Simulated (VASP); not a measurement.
Write the native input for VASP 6.6.1 that does the following.

```
Task                   : single point
Functional             : PBE
Potentials or basis    : VASP PAW PBE potentials, release 64 (Pd, Rb_sv, C)
Cutoff                 : 520 eV
k mesh                 : 6 × 6 × 5
Occupations            : fermi-dirac, width 0.05 eV
Spin                   : no spin polarisation
Further INCAR settings : ALGO = Normal; EDIFF = 1e-07; NBANDS = 26
```

The structure of Rb2PdC2 lies in POSCAR:

```
Rb2PdC2
1.0
    5.3581000000      0.0000000000      0.0000000000
   -2.6790500000      4.6402507160      0.0000000000
    0.0000000000      0.0000000000      5.2888000000
Pd Rb C
1 2 2
Direct
    0.0087750000      0.0118180000      0.0065370000
    0.6666030000      0.3406590000      0.7156670000
    0.3288930000      0.6551430000      0.2735260000
    0.0040740000     -0.0000450000      0.6152990000
   -0.0008910000     -0.0014150000      0.3745740000
```

The cell isn't the ideal one: atoms moved at random, drawn with an rms of 0.05 Å.

The input as run:

INCAR

```
  PREC = Accurate
  ENCUT = 520
  EDIFF = 1E-7
  ISMEAR = -1
  SIGMA = 0.05
  LREAL = False
  LASPH = True
  NELM = 100
  ALGO = Normal
  ISIF = 2
  LWAVE = False
  LCHARG = False
  GGA = PE
  NBANDS = 26
```

KPOINTS

```
regular mesh
0
Gamma
  6 6 5
```

Potentials or basis: VASP PAW PBE potentials, release 64 (Pd, Rb_sv, C).

Launch:

```sh
$ cat potpaw_PBE.64/Pd/POTCAR potpaw_PBE.64/Rb_sv/POTCAR potpaw_PBE.64/C/POTCAR > POTCAR
$ mpirun -np 1 vasp_std > vasp.out
```

It gave:

The pressure is 0.9 GPa and the largest force is 1.235 eV/Å. The band gap on the k mesh is 1.94 eV, indirect (least direct gap 1.94 eV).

Caveat: an odd mesh through Γ misses points on the zone boundary, where band edges often lie.

Run time: 5.2 min on 1 thread of Intel(R) Xeon(R) Platinum 8488C (Sapphire Rapids) (shared host), peak memory 0.45 GiB.
